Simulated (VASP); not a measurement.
# YS (Fm-3m) in VASP: further runs, part 3 of 3

VASP 6.6.1. The steps go on from the part before.

## 5. Single point, r2SCAN (13.42 Å³/atom)

This run uses another cell than the first one, of 13.42 Å³/atom.

Input file POSCAR:

```
YS
1.0
    0.0000000000      2.3766569214      2.3766569214
    2.3766569214      0.0000000000      2.3766569214
    2.3766569214      2.3766569214      0.0000000000
Y S
1 1
Direct
    0.5000000000      0.5000000000      0.5000000000
    0.0000000000      0.0000000000      0.0000000000
```

Input file INCAR.step1:

```
SYSTEM = YS
PREC = Accurate
ENCUT = 550
ISMEAR = -1
SIGMA = 0.03
LREAL = .False.
LASPH = .True.
NELM = 120
NBANDS = 16
GGA = PE
ALGO = Normal
EDIFF = 1E-5
LWAVE = .True.
LCHARG = .False.
GGA_COMPAT = .False.
```

Input file INCAR.step2:

```
SYSTEM = YS
PREC = Accurate
ENCUT = 550
EDIFF = 1E-6
ISMEAR = -1
SIGMA = 0.03
LREAL = .False.
LASPH = .True.
NELM = 120
ALGO = Normal
ISIF = 2
LWAVE = .False.
LCHARG = .True.
METAGGA = R2SCAN
LMIXTAU = .True.
LELF = .True.
LVHAR = .True.
NBANDS = 16
ISTART = 1
GGA_COMPAT = .False.
```

Input file KPOINTS:

```
Automatic mesh
0
Gamma
  9 9 9
  0 0 0
```

Potentials or basis: VASP PAW PBE potentials, release 64 (Y_sv, S).

Launch:

```bash
$ cat potpaw_PBE.64/Y_sv/POTCAR potpaw_PBE.64/S/POTCAR > POTCAR
$ cp INCAR.step1 INCAR
$ mpirun -np 1 vasp_std > vasp.out
$ cp INCAR.step2 INCAR
$ mpirun -np 1 vasp_std > vasp.out
```

OUTCAR:

```text
SYSTEM = YS
   PREC = Accurate
   ENCUT = 550
   EDIFF = 1E-6
   ISMEAR = -1
   LREAL = .False.
   LASPH = .True.
   NELM = 120
   ISIF = 2
   METAGGA = R2SCAN
   ISTART = 1

 ion  position               nearest neighbor table
   1  0.500  0.500  0.500-   2 2.38   2 2.38   2 2.38   2 2.38   2 2.38   2 2.38
   2  0.000  0.000  0.000-   1 2.38   1 2.38   1 2.38   1 2.38   1 2.38   1 2.38

  LATTYP: Found a face centered cubic cell.
 ALAT       =     4.7533138428

  Lattice vectors:

 A1 = (   0.0000000000,   2.3766569214,   2.3766569214)
 A2 = (   2.3766569214,   0.0000000000,   2.3766569214)
 A3 = (   2.3766569214,   2.3766569214,   0.0000000000)

Analysis of symmetry for initial positions (statically):
=====================================================================
 Subroutine PRICEL returns:
 Original cell was already a primitive cell.

 Routine SETGRP: Setting up the symmetry group for a
 face centered cubic supercell.

 Subroutine GETGRP returns: Found 48 space group operations
 (whereof 48 operations were pure point group operations)
 out of a pool of 48 trial point group operations.

The static configuration has the point symmetry O_h .

Analysis of symmetry for dynamics (positions and initial velocities):
=====================================================================
 Subroutine PRICEL returns:
 Original cell was already a primitive cell.

 Routine SETGRP: Setting up the symmetry group for a
 face centered cubic supercell.

 Subroutine GETGRP returns: Found 48 space group operations
 (whereof 48 operations were pure point group operations)
 out of a pool of 48 trial point group operations.

The dynamic configuration has the point symmetry O_h .

 Subroutine INISYM returns: Found 48 space group operations
 (whereof 48 operations are pure point group operations),
 and found     1 'primitive' translations

----------------------------------------------------------------------------------------

                                     Primitive cell

[... 104 lines left out ...]
   EFERMI =   0.00;   METHOD = LEGACY
   ISMEAR =    -1;   SIGMA  =   0.03  broadening in eV -4-tet -1-fermi 0-gaus
   EFERMI_NEDOS =   21; number of points for ismear=-14 and -15
   IALGO  =     38    algorithm
   IMIX   =      4    mixing-type and parameters
     AMIX     =   0.40;   BMIX     =  1.00
     AMIX_MAG =   1.60;   BMIX_MAG =  1.00
  volume/ion in A,a.u.               =      13.42        90.59
  Fermi-wavevector in a.u.,A,eV,Ry     =   1.405771  2.656522 26.887734  1.976193
  Thomas-Fermi vector in A             =   2.528199
   LORBIT       =      0    0 simple, 1 ext, 2 COOP (PROOUT), +10 PAW based schemes
   METAGGA = R2SCAN    functional components
   LHFCALC =     F    Hartree Fock is set to
   AEXX    =    0.0000 exact exchange contribution
   IVDW    =     0    specifies the selected vdW correction
   LEPSILON=     F    determine dielectric tensor
   LRPA    =     F    only Hartree local field effects (RPA)
 non-spin polarized calculation
  energy-cutoff  :      550.00
  volume of cell :       26.85
 maximum number of plane-waves:       801
 NGX is ok and might be reduce to    28
   NGX = 13   NGY = 13   NGZ = 13

 number of electron      17.0000002 magnetization

 Free energy of the ion-electron system (eV)
  ---------------------------------------------------
  ext. energy  EPLUGINS =         0.00000000
  ---------------------------------------------------
  free energy    TOTEN  =       -29.09166770 eV

  energy without entropy =      -29.08886078  energy(sigma->0) =      -29.09026424

 E-fermi :  10.5733     XC(G=0): -13.4309

 val. band max:       10.4392245794   @ k =   0.1111   0.0000   0.0000
 cond. band min:      10.5980476861   @ k =  -0.1111   0.1111   0.0000
 fundamental gap:      0.1588231067
 Fermi energy:        10.5732866649

 k-point     1 :       0.0000    0.0000    0.0000
  band No.  band energies     occupation
      1     -32.8832      2.00000
      2     -12.0178      2.00000
      3     -12.0178      2.00000
      4     -12.0178      2.00000
      5      -6.3998      2.00000
      6       7.5090      2.00000
[... 433 lines left out ...]
      3     -12.6028      2.00000
      4     -12.6028      2.00000
      5      -5.7787      2.00000
      6       5.4839      2.00000
[... 8 lines left out ...]
     15      23.2677      0.00000
     16      23.6943      0.00000

 [... further k-points ...]
[... 5 lines left out ...]
  --------------------------------------------------------------------------------------
  -------------------------------------------------------------------------------------
  Total       19.3269247     19.3269247     19.3269247     -0.0000000      0.0000000     -0.0000000
  in kB     1153.3041618   1153.3041618   1153.3041618     -0.0000000      0.0000000     -0.0000000
  external PRESSURE =    1153.3041618 kB  Pullay stress =       0.0000000 kB

 VOLUME and BASIS-vectors are now :
 -----------------------------------------------------------------------------
  energy-cutoff  :      550.00
  volume of cell :       26.85
      direct lattice vectors                 reciprocal lattice vectors
     0.000000000  2.376656921  2.376656921    -0.210379544  0.210379544  0.210379544
     2.376656921  0.000000000  2.376656921     0.210379544 -0.210379544  0.210379544
     2.376656921  2.376656921  0.000000000     0.210379544  0.210379544 -0.210379544

 POSITION                                       TOTAL-FORCE (eV/Angst)
 -----------------------------------------------------------------------------------
      2.37666      2.37666      2.37666         0.000000      0.000000     -0.000000
      0.00000      0.00000      0.00000        -0.000000     -0.000000      0.000000
 -----------------------------------------------------------------------------------
    total drift:                                0.000000      0.000000      0.000000

  FREE ENERGIE OF THE ION-ELECTRON SYSTEM (eV)
  ---------------------------------------------------
  free  energy   TOTEN  =       -29.0916676979 eV

  energy  without entropy=      -29.0888607762  energy(sigma->0) =      -29.09026424
```

OUTCAR.step1:

```text
SYSTEM = YS
   PREC = Accurate
   ENCUT = 550
   ISMEAR = -1
   LREAL = .False.
   LASPH = .True.
[... 677 lines left out ...]
      2.37666      2.37666      2.37666         0.000000     -0.000000     -0.000000
      0.00000      0.00000      0.00000        -0.000000      0.000000      0.000000
 -----------------------------------------------------------------------------------
    total drift:                                0.000000      0.000000      0.000000

  FREE ENERGIE OF THE ION-ELECTRON SYSTEM (eV)
  ---------------------------------------------------
  free  energy   TOTEN  =       -11.0142511260 eV

  energy  without entropy=      -11.0116215566  energy(sigma->0) =      -11.01293634
```

Run time: 2.3 min. Hardware: 1 thread of Intel Xeon 8481C, shared host; peak memory 0.19 GiB.

Results:

```yaml
Free_energy: -29.0917 eV
Pressure: 115.3 GPa
Band_gap_on_the_k_mesh: zero (an odd number of electrons rules out a gap without spin polarisation)
```

Levels at points of the mesh, in eV from the Fermi level:
| k point | band 5 | band 6 | band 7 | band 8 | band 9 | band 10 | band 11 | band 12 | band 13 | band 14 |
| --- | --- | --- | --- | --- | --- | --- | --- | --- | --- | --- |
| (0.00, 0.00, 0.00) | -16.97 | -3.06 | -3.06 | -3.06 | -0.56 | -0.56 | -0.56 | 0.84 | 0.84 | 6.72 |

Caveat: the cell stands under pressure; the PAW data sets were made with another functional, which shifts forces and pressure a little; an odd number of electrons without spin polarisation forces a metal; a magnetic or distorted state may lie lower.

## 6. Summary

| task | cell | cutoff (eV) | gap on the mesh (eV) | pressure (GPa) |
| --- | --- | --- | --- | --- |
| single point | a = 3.880 Å, angles 60.0°, 2 atoms | 550 | none | 2.1 |
| relaxation of the atoms | atoms relaxed from a = 3.880 Å, angles 60.0°, 2 atoms | 500 | none | 2.1 |
| single point | a = 3.445 Å, angles 60.0°, 2 atoms | 550 | none | 83.0 |
| single point | a = 3.361 Å, angles 60.0°, 2 atoms | 550 | none | 115.3 |

Alike in all rows: level r2SCAN; potentials or basis VASP PAW PBE potentials, release 64 (Y_sv, S); no spin polarisation; k mesh 9 × 9 × 9; smearing fermi-dirac 0.03 eV.

Caveats: the PAW data sets were made with another functional, which shifts forces and pressure a little; an odd number of electrons without spin polarisation forces a metal; a magnetic or distorted state may lie lower; the cell stands under pressure (at least some runs); the relaxation stopped at its first step, so nothing moved (at least some runs).

Total energies depend on the potentials used, so only differences within one code and one set of settings carry meaning.

The gap in the log of VASP goes by the Fermi energy; the results here count the filled bands.